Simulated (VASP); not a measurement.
# Ta3Ru (Fm-3m) in VASP: notebook

Runs on Ta3Ru. Level: PBEsol. Tasks: single point, relaxation of cell and atoms.

All numbers are computed with VASP 6.6.1; they aren't measurements. Logs are shortened: lines on timing, memory, paths and dates and some standing lists are left out, and cuts for length are marked.

## Step 1: The cell of the first run

It takes space group Fm-3m (No. 225, cubic). The conventional cell has a = 6.375 Å, b = 6.375 Å, c = 6.375 Å, α = 90.00°, β = 90.00°, γ = 90.00°. Ta (site symmetry -43m) has 10 Ta at 2.76 to 3.19 Å and 4 Ru at 2.76 Å within 3.6 Å. Within 3.6 Å of Ta (site symmetry m-3m) lie 8 Ta at 2.76 Å and 6 Ru at 3.19 Å. Within 3.6 Å of Ru (site symmetry m-3m) lie 14 Ta at 2.76 to 3.19 Å.

## Step 2: Single point, PBEsol

The input, INCAR:

```
  PREC = Accurate
  ENCUT = 520
  EDIFF = 1E-6
  ISMEAR = 0
  SIGMA = 0.1
  LREAL = False
  LASPH = True
  NELM = 100
  ALGO = Fast
  ISIF = 2
  LWAVE = False
  LCHARG = False
  GGA = PS
  NBANDS = 32
```

The input, KPOINTS:

```
Automatic mesh
0
Gamma
  12 12 12
```

The input, POSCAR:

```
Ta3Ru
1.0
    0.0000000000      3.1875050281      3.1875050281
    3.1875050281      0.0000000000      3.1875050281
    3.1875050281      3.1875050281      0.0000000000
Ta Ru
3 1
Direct
    0.2500000000      0.2500000000      0.2500000000
    0.7500000000      0.7500000000      0.7500000000
    0.5000000000      0.5000000000      0.5000000000
    0.0000000000      0.0000000000      0.0000000000
```

Potentials or basis: VASP PAW PBE potentials, release 64 (Ta_pv, Ru_pv).

Run with:

```
> cat potpaw_PBE.64/Ta_pv/POTCAR potpaw_PBE.64/Ru_pv/POTCAR > POTCAR
> mpirun -np 1 vasp_std > vasp.out
```

OUTCAR:

```text
PREC = Accurate
   ENCUT = 520
   EDIFF = 1E-6
   ISMEAR = 0
   LREAL = False
   LASPH = True
   NELM = 100
   ISIF = 2
   GGA = PS

 ion  position               nearest neighbor table
   1  0.250  0.250  0.250-   4 2.76   4 2.76   4 2.76   3 2.76   3 2.76   3 2.76   4 2.76   3 2.76
                             2 3.19   2 3.19   2 3.19   2 3.19   2 3.19   2 3.19
   2  0.750  0.750  0.750-   3 2.76   3 2.76   3 2.76   4 2.76   4 2.76   4 2.76   4 2.76   3 2.76
                             1 3.19   1 3.19   1 3.19   1 3.19   1 3.19   1 3.19
   3  0.500  0.500  0.500-   1 2.76   1 2.76   1 2.76   2 2.76   2 2.76   2 2.76   2 2.76   1 2.76
                             4 3.19   4 3.19   4 3.19   4 3.19   4 3.19   4 3.19
   4  0.000  0.000  0.000-   2 2.76   2 2.76   2 2.76   1 2.76   1 2.76   1 2.76   2 2.76   1 2.76
                             3 3.19   3 3.19   3 3.19   3 3.19   3 3.19   3 3.19

  LATTYP: Found a face centered cubic cell.
 ALAT       =     6.3750100562

  Lattice vectors:

 A1 = (   0.0000000000,   3.1875050281,   3.1875050281)
 A2 = (   3.1875050281,   0.0000000000,   3.1875050281)
 A3 = (   3.1875050281,   3.1875050281,   0.0000000000)

Analysis of symmetry for initial positions (statically):
=====================================================================
 Subroutine PRICEL returns:
 Original cell was already a primitive cell.

 Routine SETGRP: Setting up the symmetry group for a
 face centered cubic supercell.

 Subroutine GETGRP returns: Found 48 space group operations
 (whereof 48 operations were pure point group operations)
 out of a pool of 48 trial point group operations.

The static configuration has the point symmetry O_h .

Analysis of symmetry for dynamics (positions and initial velocities):
=====================================================================
 Subroutine PRICEL returns:
 Original cell was already a primitive cell.

 Routine SETGRP: Setting up the symmetry group for a
 face centered cubic supercell.

 Subroutine GETGRP returns: Found 48 space group operations
 (whereof 48 operations were pure point group operations)
 out of a pool of 48 trial point group operations.

The dynamic configuration has the point symmetry O_h .

 Subroutine INISYM returns: Found 48 space group operations
 (whereof 48 operations are pure point group operations),
 and found     1 'primitive' translations

----------------------------------------------------------------------------------------

                                     Primitive cell

  volume of cell :      64.7713

  direct lattice vectors                    reciprocal lattice vectors
     0.000000000  3.187505028  3.187505028    -0.156862498  0.156862498  0.156862498
     3.187505028  0.000000000  3.187505028     0.156862498 -0.156862498  0.156862498
     3.187505028  3.187505028  0.000000000     0.156862498  0.156862498 -0.156862498

  length of vectors
     4.507812841  4.507812841  4.507812841     0.271693816  0.271693816  0.271693816

  position of ions in fractional coordinates (direct lattice)
     0.250000000  0.250000000  0.250000000
     0.750000000  0.750000000  0.750000000
     0.500000000  0.500000000  0.500000000
     0.000000000  0.000000000  0.000000000

  ion indices of the primitive-cell ions
   primitive index   ion index
                 1           1
                 2           2
                 3           3
                 4           4

----------------------------------------------------------------------------------------

 KPOINTS: Automatic mesh

Automatic generation of k-mesh.
 Grid dimensions read from file:
 generate k-points for:   12   12   12

 Generating k-lattice:

  Cartesian coordinates                     Fractional coordinates (reciprocal lattice)
    -0.013071875  0.013071875  0.013071875     0.083333333  0.000000000  0.000000000
     0.013071875 -0.013071875  0.013071875     0.000000000  0.083333333  0.000000000
     0.013071875  0.013071875 -0.013071875     0.000000000  0.000000000  0.083333333

  Length of vectors
[... 54 lines left out ...]
     31      13.0688      0.00000
     32      13.0688      0.00000

 k-point     2 :       0.0833    0.0000    0.0000
  band No.  band energies     occupation
      1     -35.3329      2.00000
      2     -35.3329      2.00000
      3     -35.3328      2.00000
      4     -26.7321      2.00000
      5     -26.7002      2.00000
      6     -26.7002      2.00000
[... 24 lines left out ...]
     31      12.4059      0.00000
     32      13.0567      0.00000

 k-point     3 :       0.1667    0.0000    0.0000
  band No.  band energies     occupation
      1     -35.3333      2.00000
      2     -35.3333      2.00000
      3     -35.3327      2.00000
      4     -26.7775      2.00000
      5     -26.7371      2.00000
      6     -26.7371      2.00000
[... 24 lines left out ...]
     31      12.0589      0.00000
     32      12.9305      0.00000

 k-point     4 :       0.2500    0.0000    0.0000
  band No.  band energies     occupation
      1     -35.3338      2.00000
      2     -35.3338      2.00000
      3     -35.3326      2.00000
      4     -26.7919      2.00000
      5     -26.7706      2.00000
      6     -26.7706      2.00000
[... 24 lines left out ...]
     31      11.9058      0.00000
     32      12.6793      0.00000

 k-point     5 :       0.3333    0.0000    0.0000
  band No.  band energies     occupation
      1     -35.3343      2.00000
      2     -35.3343      2.00000
      3     -35.3324      2.00000
      4     -26.7970      2.00000
      5     -26.7970      2.00000
      6     -26.7797      2.00000
[... 584 lines left out ...]
     31      12.1373      0.00000
     32      12.4762      0.00000

 k-point    22 :       0.4167    0.1667    0.0000
  band No.  band energies     occupation
      1     -35.3356      2.00000
      2     -35.3350      2.00000
      3     -35.3317      2.00000
      4     -26.8792      2.00000
      5     -26.8539      2.00000
      6     -26.7369      2.00000
[... 24 lines left out ...]
     31      12.0367      0.00000
     32      12.3606      0.00000

 k-point    23 :       0.5000    0.1667    0.0000
  band No.  band energies     occupation
      1     -35.3357      2.00000
      2     -35.3347      2.00000
      3     -35.3323      2.00000
      4     -26.8722      2.00000
      5     -26.8535      2.00000
      6     -26.7431      2.00000
[... 24 lines left out ...]
     31      11.9207      0.00000
     32      12.1004      0.00000

 k-point    24 :      -0.4167    0.1667    0.0000
  band No.  band energies     occupation
      1     -35.3354      2.00000
      2     -35.3345      2.00000
      3     -35.3328      2.00000
      4     -26.8580      2.00000
      5     -26.8510      2.00000
      6     -26.7458      2.00000
[... 24 lines left out ...]
     31      11.6193      0.00000
     32      12.0778      0.00000

 [... further k-points ...]

------------------------ aborting loop because EDIFF is reached ----------------------------------------

  FORCE on cell =-STRESS in cart. coord.  units (eV):
  Direction    XX          YY          ZZ          XY          YZ          ZX
  --------------------------------------------------------------------------------------
  -------------------------------------------------------------------------------------
  Total        0.8953552      0.8953552      0.8953552     -0.0000000     -0.0000000      0.0000000
  in kB       22.1474284     22.1474284     22.1474284     -0.0000000     -0.0000000      0.0000000
  external PRESSURE =      22.1474284 kB  Pullay stress =       0.0000000 kB

 VOLUME and BASIS-vectors are now :
 -----------------------------------------------------------------------------
  energy-cutoff  :      520.00
  volume of cell :       64.77
      direct lattice vectors                 reciprocal lattice vectors
     0.000000000  3.187505028  3.187505028    -0.156862498  0.156862498  0.156862498
     3.187505028  0.000000000  3.187505028     0.156862498 -0.156862498  0.156862498
     3.187505028  3.187505028  0.000000000     0.156862498  0.156862498 -0.156862498

 POSITION                                       TOTAL-FORCE (eV/Angst)
 -----------------------------------------------------------------------------------
      1.59375      1.59375      1.59375         0.000000      0.000000     -0.000000
      4.78126      4.78126      4.78126        -0.000000     -0.000000      0.000000
      3.18751      3.18751      3.18751        -0.000000     -0.000000     -0.000000
      0.00000      0.00000      0.00000        -0.000000     -0.000000     -0.000000
 -----------------------------------------------------------------------------------
    total drift:                                0.000000      0.000000      0.000000

  FREE ENERGIE OF THE ION-ELECTRON SYSTEM (eV)
  ---------------------------------------------------
  free  energy   TOTEN  =       -48.6847904120 eV

  energy  without entropy=      -48.6768660618  energy(sigma->0) =      -48.68082824
```

Wall time 4.3 min (1 thread of Intel Xeon 8259CL, shared host); peak memory 0.3 GiB.

What came out:

| Item | Value |
| --- | --- |
| Free energy | -48.6848 eV |
| Pressure | 2.2 GPa |
| Band gap on the k mesh | zero (an odd number of electrons rules out a gap without spin polarisation) |

Levels at points of the mesh, in eV from the Fermi level:
```csv
k point,band 22,band 23,band 24,band 25,band 26,band 27
"(0.00, 0.00, 0.00)",-0.17,-0.17,-0.17,1.02,1.02,4.69
"(0.50, 0.00, 0.00)",-1.95,-1.52,-1.52,1.75,1.75,2.75
"(0.50, 0.50, 0.00)",-0.23,0.41,0.81,0.81,0.90,1.65
```

Caveat: the PAW data sets were made with another functional, which shifts forces and pressure a little; spin-orbit coupling is left out, which moves the levels of the heavy elements.

## Step 3: Single point, PBEsol

This run uses another cell than the first one, of 16.46 Å³/atom.

The input, INCAR:

```
PREC = Accurate ; ENCUT = 520
EDIFF = 1E-7 ; ISMEAR = 0
SIGMA = 0.1 ; LREAL = False
LASPH = True ; NELM = 80
ALGO = Fast ; ISIF = 2
LWAVE = False ; LCHARG = False
GGA = PS ; NBANDS = 32
```

The input, KPOINTS:

```
regular mesh
0
Gamma
  12 12 12
```

The input, POSCAR:

```
Ta3Ru
1.0
    0.0000000000      3.2050398170      3.2050398170
    3.2050398170      0.0000000000      3.2050398170
    3.2050398170      3.2050398170      0.0000000000
Ta Ru
3 1
Direct
    0.2500000000      0.2500000000      0.2500000000
    0.7500000000      0.7500000000      0.7500000000
    0.5000000000      0.5000000000      0.5000000000
    0.0000000000      0.0000000000      0.0000000000
```

Potentials or basis: VASP PAW PBE potentials, release 64 (Ta_pv, Ru_pv).

Run with:

```
> cat potpaw_PBE.64/Ta_pv/POTCAR potpaw_PBE.64/Ru_pv/POTCAR > POTCAR
> mpirun -np 1 vasp_std > vasp.out
```

Run time: 4.6 min. Hardware: 1 thread of Intel Xeon 8259CL, shared host; peak memory 0.3 GiB.

Results (log left out):

```yaml
Free_energy: -48.6865 eV
Pressure: -1.8 GPa
Band_gap_on_the_k_mesh: zero (an odd number of electrons rules out a gap without spin polarisation)
```

Levels at points of the mesh, in eV from the Fermi level:
```
           k point  band 21  band 22  band 23  band 24  band 25  band 26  band 27  band 28
(0.00, 0.00, 0.00)    -1.85    -0.16    -0.16    -0.16     1.00     1.00     4.62     4.62
(0.50, 0.00, 0.00)    -2.29    -1.91    -1.48    -1.48     1.71     1.71     2.70     2.70
(0.50, 0.50, 0.00)    -0.22    -0.22     0.41     0.81     0.81     0.86     1.58     1.58
```

Caveat: the PAW data sets were made with another functional, which shifts forces and pressure a little; spin-orbit coupling is left out, which moves the levels of the heavy elements.

## Step 4: Relaxation of cell and atoms, PBEsol, target pressure 40 GPa, at which the enthalpy is minimised

This run uses another cell than the first one, of 14.35 Å³/atom.

The input, INCAR:

```
PREC = Accurate
ENCUT = 600
EDIFF = 1E-7
ISMEAR = 0
SIGMA = 0.1
LREAL = False
LASPH = True
NELM = 60
ALGO = Fast
ISIF = 3
LWAVE = False
LCHARG = False
GGA = PS
IBRION = 2
NSW = 70
EDIFFG = -0.008
PSTRESS = 400.0
```

The input, KPOINTS:

```
Automatic mesh
0
Gamma
  12 12 12
```

The input, POSCAR:

```
Ta3Ru
1.0
    0.0000000000      3.0615635727      3.0615635727
    3.0615635727      0.0000000000      3.0615635727
    3.0615635727      3.0615635727      0.0000000000
Ta Ru
3 1
Direct
    0.2500000000      0.2500000000      0.2500000000
    0.7500000000      0.7500000000      0.7500000000
    0.5000000000      0.5000000000      0.5000000000
    0.0000000000      0.0000000000      0.0000000000
```

Run with:

```
> cat potpaw_PBE.64/Ta_pv/POTCAR potpaw_PBE.64/Ru_pv/POTCAR > POTCAR
> mpirun -np 1 vasp_std > vasp.out
```

Wall time 12 min (1 thread of Intel Xeon 8259CL, shared host); peak memory 0.3 GiB.

It converged, with:

```yaml
Free_energy: -47.8230 eV
Relaxed_volume: 14.41 Å³/atom
Relaxed_cell: a = 4.336 Å, b = 4.336 Å, c = 4.336 Å, α = 60.00°, β = 60.00°, γ = 60.00°
Space_group_after_relaxing_to_0.1_Å: Fm-3m (No. 225)
Energy_change_on_relaxing_the_run_minimises_the_enthalpy: -15.7 meV/atom
Ionic_steps: 3
Pressure_after_relaxing: 40.0 GPa
Band_gap_on_the_k_mesh: zero (an odd number of electrons rules out a gap without spin polarisation)
```

Step by step:
```csv
step,energy change (eV),largest force (eV/Å),pressure (GPa),volume (Å³)
1,0.0000,0.0000,41.71,57.39
2,-0.2991,0.0000,33.07,58.68
3,-0.0627,0.0000,39.99,57.64
```

Final structure:
```xyz
4
Lattice="0.0000 3.0659 3.0659 3.0659 0.0000 3.0659 3.0659 3.0659 0.0000" Properties=species:S:1:pos:R:3 pbc="T T T"
Ta    1.5330    1.5330    1.5330
Ta    4.5989    4.5989    4.5989
Ta    3.0659    3.0659    3.0659
Ru    0.0000    0.0000    0.0000
```

Levels at points of the mesh, in eV from the Fermi level:
```
           k point  band 20  band 21  band 22  band 23  band 24  band 25  band 26  band 27  band 28
(0.00, 0.00, 0.00)    -2.09    -2.09    -0.27    -0.27    -0.27     1.17     1.17     5.19     5.19
(0.50, 0.00, 0.00)    -2.78    -2.78    -2.29    -1.89    -1.89     2.01     2.01     3.14     3.14
(0.50, 0.50, 0.00)    -2.09    -0.33    -0.33     0.44     0.82     0.82     1.25     2.25     2.25
```

Caveat: the cell is relaxed towards a set pressure, so the run minimises the enthalpy, not the energy; the PAW data sets were made with another functional, which shifts forces and pressure a little; spin-orbit coupling is left out, which moves the levels of the heavy elements.

## Step 5: Relaxation of cell and atoms, PBEsol, target pressure 20 GPa, at which the enthalpy is minimised

This run uses another cell than the first one, of 15.19 Å³/atom.

The input, INCAR:

```
PREC     = Accurate       # precision mode
ENCUT    = 600            # plane-wave cutoff, eV
EDIFF    = 1E-6           # SCF threshold, eV
ISMEAR   = 0              # smearing method
SIGMA    = 0.1            # smearing width, eV
LREAL    = F              # projectors in reciprocal space
LASPH    = T              # aspherical terms in the spheres
NELM     = 60             # most SCF steps
ALGO     = Fast           # electronic algorithm
ISIF     = 3              # what is computed and relaxed
LWAVE    = F              # write WAVECAR
LCHARG   = F              # write CHGCAR
GGA      = PS             # functional
IBRION   = 2              # ionic algorithm
NSW      = 70             # ionic steps
EDIFFG   = -0.008         # ionic threshold
PSTRESS  = 200.0
```

KPOINTS is that of step 4.

The input, POSCAR:

```
Ta3Ru
1.0
    0.0000000000      3.1203747050      3.1203747050
    3.1203747050      0.0000000000      3.1203747050
    3.1203747050      3.1203747050      0.0000000000
Ta Ru
3 1
Direct
    0.2500000000      0.2500000000      0.2500000000
    0.7500000000      0.7500000000      0.7500000000
    0.5000000000      0.5000000000      0.5000000000
    0.0000000000      0.0000000000      0.0000000000
```

Run with:

```
> cat potpaw_PBE.64/Ta_pv/POTCAR potpaw_PBE.64/Ru_pv/POTCAR > POTCAR
> mpirun -np 1 vasp_std > vasp.out
```

Wall time 9 min (1 thread of Intel Xeon 8259CL, shared host); peak memory 0.31 GiB.

The run converged. Its results:

- Free energy: -48.4277 eV
- Relaxed volume: 15.23 Å³/atom
- Relaxed cell: a = 4.416 Å, b = 4.416 Å, c = 4.416 Å, α = 60.00°, β = 60.00°, γ = 60.00°
- Space group after relaxing (to 0.1 Å): Fm-3m (No. 225)
- Energy change on relaxing (the run minimises the enthalpy): -4.6 meV/atom
- Ionic steps: 3
- Pressure after relaxing: 20.0 GPa
- Band gap on the k mesh: zero (an odd number of electrons rules out a gap without spin polarisation)

Step by step:
| step | energy change (eV) | largest force (eV/Å) | pressure (GPa) | volume (Å³) |
| --- | --- | --- | --- | --- |
| 1 | 0.0000 | 0.0000 | 20.78 | 60.76 |
| 2 | -0.0778 | 0.0000 | 17.31 | 61.42 |
| 3 | -0.0184 | 0.0000 | 19.96 | 60.91 |

Final structure:
```
Ta Ru
1.0
     0.00000    3.12285    3.12285
     3.12285    0.00000    3.12285
     3.12285    3.12285    0.00000
Ta Ru
3 1
Direct
  0.25000 0.25000 0.25000
  0.75000 0.75000 0.75000
  0.50000 0.50000 0.50000
  0.00000 0.00000 0.00000
```

Levels at points of the mesh, in eV from the Fermi level:
```
           k point  band 22  band 23  band 24  band 25  band 26  band 27
(0.00, 0.00, 0.00)    -0.22    -0.22    -0.22     1.10     1.10     4.96
(0.50, 0.00, 0.00)    -2.12    -1.70    -1.70     1.89     1.89     2.95
(0.50, 0.50, 0.00)    -0.28     0.43     0.82     0.82     1.08     1.94
```

Caveat: the cell is relaxed towards a set pressure, so the run minimises the enthalpy, not the energy; the PAW data sets were made with another functional, which shifts forces and pressure a little; spin-orbit coupling is left out, which moves the levels of the heavy elements.

## Step 6: The runs side by side

| task | cell | cutoff (eV) | gap on the mesh (eV) | pressure (GPa) |
| --- | --- | --- | --- | --- |
| single point | a = 4.508 Å, angles 60.0°, 4 atoms | 520 | none | 2.2 |
| single point | a = 4.533 Å, angles 60.0°, 4 atoms | 520 | none | -1.8 |
| relaxation of cell and atoms | relaxed to 40 GPa from a = 4.330 Å, angles 60.0°, 4 atoms | 600 | none | 40.0 |
| relaxation of cell and atoms | relaxed to 20 GPa from a = 4.413 Å, angles 60.0°, 4 atoms | 600 | none | 20.0 |

Alike in all rows: level PBEsol; potentials or basis VASP PAW PBE potentials, release 64 (Ta_pv, Ru_pv); no spin polarisation; k mesh 12 × 12 × 12; smearing gaussian 0.1 eV.

Caveats: the PAW data sets were made with another functional, which shifts forces and pressure a little; spin-orbit coupling is left out, which moves the levels of the heavy elements; the cell is relaxed towards a set pressure, so the run minimises the enthalpy, not the energy (at least some runs).

Absolute energies hang on the potentials; compare differences alone.
